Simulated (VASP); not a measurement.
# TiRh3 (Pm-3m) in VASP: single point with r2SCAN

Aim: the single point of TiRh3 with r2SCAN.

All numbers are computed with VASP 6.6.1; they aren't measurements. Logs are shortened: lines on timing, memory, paths and dates and some standing lists are left out, and cuts for length are marked.

**1. The cell of the first run**

It takes space group Pm-3m (No. 221, cubic). The conventional cell has a = 3.848 Å, b = 3.848 Å, c = 3.848 Å, α = 90.00°, β = 90.00°, γ = 90.00°. Ti (site symmetry m-3m) has 12 Rh at 2.72 Å within 3.6 Å. Within 3.6 Å of Rh (site symmetry 4/mmm) lie 4 Ti at 2.72 Å and 8 Rh at 2.72 Å.

**2. Single point, r2SCAN**

POSCAR

```
TiRh3
1.0
    3.8484042332      0.0000000000      0.0000000000
    0.0000000000      3.8484042332      0.0000000000
    0.0000000000      0.0000000000      3.8484042332
Ti Rh
1 3
Direct
    0.0000000000      0.0000000000      0.0000000000
    0.0000000000      0.5000000000      0.5000000000
    0.5000000000      0.0000000000      0.5000000000
    0.5000000000      0.5000000000      0.0000000000
```

INCAR.step1

```
SYSTEM = TiRh3
PREC = Accurate ; ENCUT = 680
ISMEAR = 0 ; SIGMA = 0.1
LREAL = .False. ; LASPH = .True.
NELM = 120 ; NBANDS = 40
GGA = PE ; ALGO = Normal
EDIFF = 1E-5 ; LWAVE = .True.
LCHARG = .False. ; GGA_COMPAT = .False.
```

INCAR.step2

```
SYSTEM = TiRh3
PREC = Accurate ; ENCUT = 680
EDIFF = 1E-6 ; ISMEAR = 0
SIGMA = 0.1 ; LREAL = .False.
LASPH = .True. ; NELM = 120
ALGO = Normal ; ISIF = 2
LWAVE = .False. ; LCHARG = .True.
METAGGA = R2SCAN ; LMIXTAU = .True.
LELF = .True. ; LVHAR = .True.
NBANDS = 40 ; ISTART = 1
GGA_COMPAT = .False.
```

KPOINTS

```
regular mesh
0
Gamma
  12 12 12
  0 0 0
```

Potentials or basis: VASP PAW PBE potentials, release 64 (Ti_sv, Rh_sv_GW).

Started as:

```bash
$ cat potpaw_PBE.64/Ti_sv/POTCAR potpaw_PBE.64/Rh_sv_GW/POTCAR > POTCAR
$ cp INCAR.step1 INCAR
$ mpirun -np 1 vasp_std > vasp.out
$ cp INCAR.step2 INCAR
$ mpirun -np 1 vasp_std > vasp.out
```

OUTCAR:

```text
SYSTEM = TiRh3
   PREC = Accurate
   ENCUT = 680
   EDIFF = 1E-6
   ISMEAR = 0
   LREAL = .False.
   LASPH = .True.
   NELM = 120
   ISIF = 2
   METAGGA = R2SCAN
   ISTART = 1

 ion  position               nearest neighbor table
   1  0.000  0.000  0.000-   2 2.72   3 2.72   4 2.72   2 2.72   3 2.72   2 2.72   4 2.72   2 2.72
                             3 2.72   4 2.72   3 2.72   4 2.72
   2  0.000  0.500  0.500-   1 2.72   1 2.72   1 2.72   1 2.72
   3  0.500  0.000  0.500-   1 2.72   1 2.72   1 2.72   1 2.72
   4  0.500  0.500  0.000-   1 2.72   1 2.72   1 2.72   1 2.72

  LATTYP: Found a simple cubic cell.
 ALAT       =     3.8484042332

  Lattice vectors:

 A1 = (   3.8484042332,   0.0000000000,   0.0000000000)
 A2 = (   0.0000000000,   3.8484042332,   0.0000000000)
 A3 = (   0.0000000000,   0.0000000000,   3.8484042332)

Analysis of symmetry for initial positions (statically):
=====================================================================
 Subroutine PRICEL returns:
 Original cell was already a primitive cell.

 Routine SETGRP: Setting up the symmetry group for a
 simple cubic supercell.

 Subroutine GETGRP returns: Found 48 space group operations
 (whereof 48 operations were pure point group operations)
 out of a pool of 48 trial point group operations.

The static configuration has the point symmetry O_h .

Analysis of symmetry for dynamics (positions and initial velocities):
=====================================================================
 Subroutine PRICEL returns:
 Original cell was already a primitive cell.

 Routine SETGRP: Setting up the symmetry group for a
 simple cubic supercell.

 Subroutine GETGRP returns: Found 48 space group operations
 (whereof 48 operations were pure point group operations)
 out of a pool of 48 trial point group operations.

The dynamic configuration has the point symmetry O_h .

 Subroutine INISYM returns: Found 48 space group operations
 (whereof 48 operations are pure point group operations),
 and found     1 'primitive' translations

----------------------------------------------------------------------------------------

                                     Primitive cell

  volume of cell :      56.9957

  direct lattice vectors                    reciprocal lattice vectors
     3.848404233  0.000000000  0.000000000     0.259847963  0.000000000  0.000000000
     0.000000000  3.848404233  0.000000000     0.000000000  0.259847963  0.000000000
     0.000000000  0.000000000  3.848404233     0.000000000  0.000000000  0.259847963

  length of vectors
     3.848404233  3.848404233  3.848404233     0.259847963  0.259847963  0.259847963

  position of ions in fractional coordinates (direct lattice)
     0.000000000  0.000000000  0.000000000
     0.000000000  0.500000000  0.500000000
     0.500000000  0.000000000  0.500000000
     0.500000000  0.500000000  0.000000000

  ion indices of the primitive-cell ions
   primitive index   ion index
                 1           1
                 2           2
                 3           3
                 4           4

----------------------------------------------------------------------------------------

 KPOINTS: regular mesh

Automatic generation of k-mesh.
 Grid dimensions read from file:
 generate k-points for:   12   12   12

 Generating k-lattice:

  Cartesian coordinates                     Fractional coordinates (reciprocal lattice)
     0.021653997  0.000000000  0.000000000     0.083333333  0.000000000  0.000000000
     0.000000000  0.021653997  0.000000000     0.000000000  0.083333333  0.000000000
     0.000000000  0.000000000  0.021653997     0.000000000  0.000000000  0.083333333

  Length of vectors
     0.021653997  0.021653997  0.021653997

  Shift w.r.t. Gamma in fractional coordinates (k-lattice)
     0.000000000  0.000000000  0.000000000

 Subroutine IBZKPT returns following result:
 ===========================================

 Found     84 irreducible k-points:

 Following reciprocal coordinates:
            Coordinates               Weight
  0.000000  0.000000  0.000000      1.000000
  0.083333  0.000000  0.000000      6.000000
  0.166667  0.000000  0.000000      6.000000
  0.250000  0.000000  0.000000      6.000000
  0.333333  0.000000  0.000000      6.000000
  0.416667  0.000000  0.000000      6.000000
[... 16 lines left out ...]
  0.333333  0.333333  0.000000     12.000000
  0.416667  0.333333  0.000000     24.000000
 [... further k-points ...]
   k-points           NKPTS =     84   k-points in BZ     NKDIM =     84   number of bands    NBANDS=     40
   number of dos      NEDOS =    301   number of ions     NIONS =      4
   total plane-waves  NPLWV =  46656
   dimension x,y,z NGX =    36 NGY =   36 NGZ =   36
   dimension x,y,z NGXF=    72 NGYF=   72 NGZF=   72
   ions per type =               1   3
   NGX,Y,Z   is equivalent  to a cutoff of  15.55, 15.55, 15.55 a.u.
   NGXF,Y,Z  is equivalent  to a cutoff of  31.10, 31.10, 31.10 a.u.
 SYSTEM =  TiRh3
   PREC   = accura    normal or accurate (medium, high low for compatibility)
   ISTART =      1    job   : 0-new  1-cont  2-samecut
   ICHARG =      0    charge: 1-file 2-atom 10-const
   ISPIN  =      1    spin polarized calculation?
   LNONCOLLINEAR =      F non collinear calculations
   LSORBIT =      F    spin-orbit coupling
   LASPH  =      T    aspherical Exc in radial PAW
   ENCUT  =  680.0 eV  49.98 Ry    7.07 a.u.   8.18  8.18  8.18*2*pi/ulx,y,z
   NELM   =    120;   NELMIN=  2; NELMDL=  0     # of ELM steps
   EDIFF  = 0.1E-05   stopping-criterion for ELM
   LREAL  =      F    real-space projection
   EDIFFG = 0.1E-04   stopping-criterion for IOM
   NSW    =      0    number of steps for IOM
   IBRION =     -1    ionic relax: 0-MD 1-quasi-New 2-CG
   NFREE  =      0    steps in history (QN), initial steepest desc. (CG)
   ISIF   =      2    stress and relaxation
   ISYM   =      2    0-nonsym 1-usesym 2-fastsym
   POTIM  = 0.5000    time-step for ionic-motion
   TEBEG  =    0.0;   TEEND  =   0.0 temperature during run
   PSTRESS=    0.0 pullay stress
   NELECT =      63.0000    total number of electrons
   NUPDOWN=      -1.0000    fix difference up-down
   EMIN   =  10.00;   EMAX   =-10.00  energy-range for DOS
   EFERMI =   0.00;   METHOD = LEGACY
   ISMEAR =     0;   SIGMA  =   0.10  broadening in eV -4-tet -1-fermi 0-gaus
   EFERMI_NEDOS =   21; number of points for ismear=-14 and -15
   IALGO  =     38    algorithm
   IMIX   =      4    mixing-type and parameters
     AMIX     =   0.40;   BMIX     =  1.00
     AMIX_MAG =   1.60;   BMIX_MAG =  1.00
  volume/ion in A,a.u.               =      14.25        96.16
  Fermi-wavevector in a.u.,A,eV,Ry     =   1.692678  3.198697 38.982849  2.865159
  Thomas-Fermi vector in A             =   2.774221
   LORBIT       =      0    0 simple, 1 ext, 2 COOP (PROOUT), +10 PAW based schemes
   METAGGA = R2SCAN    functional components
   LHFCALC =     F    Hartree Fock is set to
   AEXX    =    0.0000 exact exchange contribution
   IVDW    =     0    specifies the selected vdW correction
   LEPSILON=     F    determine dielectric tensor
   LRPA    =     F    only Hartree local field effects (RPA)
 non-spin polarized calculation
 Gauss-broadening in eV      SIGMA  =   0.10
  energy-cutoff  :      680.00
  volume of cell :       57.00
 maximum number of plane-waves:      2320
 NGX is ok and might be reduce to    36
   NGX = 17   NGY = 17   NGZ = 17

 number of electron      63.0000017 magnetization

 Free energy of the ion-electron system (eV)
  ---------------------------------------------------
  ext. energy  EPLUGINS =         0.00000000
  ---------------------------------------------------
  free energy    TOTEN  =       -85.48201570 eV

  energy without entropy =      -85.46470919  energy(sigma->0) =      -85.47336244

 E-fermi :  10.0548     XC(G=0): -14.6527

 val. band max:       10.0530166842   @ k =   0.3333   0.2500   0.1667
 cond. band min:      10.0573474715   @ k =   0.5000   0.0000   0.0000
 fundamental gap:      0.0043307873
 Fermi energy:        10.0547573921

 k-point     1 :       0.0000    0.0000    0.0000
  band No.  band energies     occupation
      1     -70.6106      2.00000
      2     -70.5040      2.00000
      3     -70.5040      2.00000
      4     -49.4138      2.00000
      5     -37.8764      2.00000
      6     -37.8764      2.00000
[... 32 lines left out ...]
     39      13.7507      0.00000
     40      13.7507      0.00000

 k-point     2 :       0.0833    0.0000    0.0000
  band No.  band energies     occupation
      1     -70.6090      2.00000
      2     -70.5056      2.00000
      3     -70.5040      2.00000
      4     -49.4138      2.00000
      5     -37.8717      2.00000
      6     -37.8717      2.00000
[... 32 lines left out ...]
     39      14.4783      0.00000
     40      14.4783      0.00000

 k-point     3 :       0.1667    0.0000    0.0000
  band No.  band energies     occupation
      1     -70.6043      2.00000
      2     -70.5103      2.00000
      3     -70.5040      2.00000
      4     -49.4140      2.00000
      5     -37.8583      2.00000
      6     -37.8583      2.00000
[... 32 lines left out ...]
     39      15.5443      0.00000
     40      15.5443      0.00000

 k-point     4 :       0.2500    0.0000    0.0000
  band No.  band energies     occupation
      1     -70.5970      2.00000
      2     -70.5176      2.00000
      3     -70.5039      2.00000
      4     -49.4143      2.00000
      5     -37.8381      2.00000
      6     -37.8381      2.00000
[... 32 lines left out ...]
     39      16.6997      0.00000
     40      16.6997      0.00000
[... 772 lines left out ...]
     39      16.8058      0.00000
     40      16.9546      0.00000

 k-point    23 :       0.3333    0.3333    0.0000
  band No.  band energies     occupation
      1     -70.5694      2.00000
      2     -70.5305      2.00000
      3     -70.5182      2.00000
      4     -49.4143      2.00000
      5     -37.8405      2.00000
      6     -37.7509      2.00000
[... 32 lines left out ...]
     39      14.8033      0.00000
     40      17.4343      0.00000

 k-point    24 :       0.4167    0.3333    0.0000
  band No.  band energies     occupation
      1     -70.5615      2.00000
      2     -70.5357      2.00000
      3     -70.5208      2.00000
      4     -49.4143      2.00000
      5     -37.8298      2.00000
      6     -37.7829      2.00000
[... 32 lines left out ...]
     39      15.1989      0.00000
     40      16.5975      0.00000

 [... further k-points ...]

------------------------ aborting loop because EDIFF is reached ----------------------------------------

  FORCE on cell =-STRESS in cart. coord.  units (eV):
  Direction    XX          YY          ZZ          XY          YZ          ZX
  --------------------------------------------------------------------------------------
  -------------------------------------------------------------------------------------
  Total       -1.6995052     -1.6995052     -1.6995052      0.0000000      0.0000000      0.0000000
  in kB      -47.7739368    -47.7739368    -47.7739368      0.0000000      0.0000000      0.0000000
  external PRESSURE =     -47.7739368 kB  Pullay stress =       0.0000000 kB

 VOLUME and BASIS-vectors are now :
 -----------------------------------------------------------------------------
  energy-cutoff  :      680.00
  volume of cell :       57.00
      direct lattice vectors                 reciprocal lattice vectors
     3.848404233  0.000000000  0.000000000     0.259847963  0.000000000  0.000000000
     0.000000000  3.848404233  0.000000000     0.000000000  0.259847963  0.000000000
     0.000000000  0.000000000  3.848404233     0.000000000  0.000000000  0.259847963

 POSITION                                       TOTAL-FORCE (eV/Angst)
 -----------------------------------------------------------------------------------
      0.00000      0.00000      0.00000         0.000000      0.000000      0.000000
      0.00000      1.92420      1.92420         0.000000      0.000000      0.000000
      1.92420      0.00000      1.92420         0.000000      0.000000      0.000000
      1.92420      1.92420      0.00000         0.000000      0.000000      0.000000
 -----------------------------------------------------------------------------------
    total drift:                                0.000000      0.000000      0.000000

  FREE ENERGIE OF THE ION-ELECTRON SYSTEM (eV)
  ---------------------------------------------------
  free  energy   TOTEN  =       -85.4820156971 eV

  energy  without entropy=      -85.4647091919  energy(sigma->0) =      -85.47336244
```

Run time: 13 min. Hardware: 1 thread of Intel Xeon Platinum 8488C (Sapphire Rapids), shared host; peak memory 0.43 GiB.

What came out:

```yaml
Free_energy: -85.4820 eV
Pressure: -4.8 GPa
Band_gap_on_the_k_mesh: zero (an odd number of electrons rules out a gap without spin polarisation)
```

Caveat: the cell stands under tension; the PAW data sets were made with another functional, which shifts forces and pressure a little.
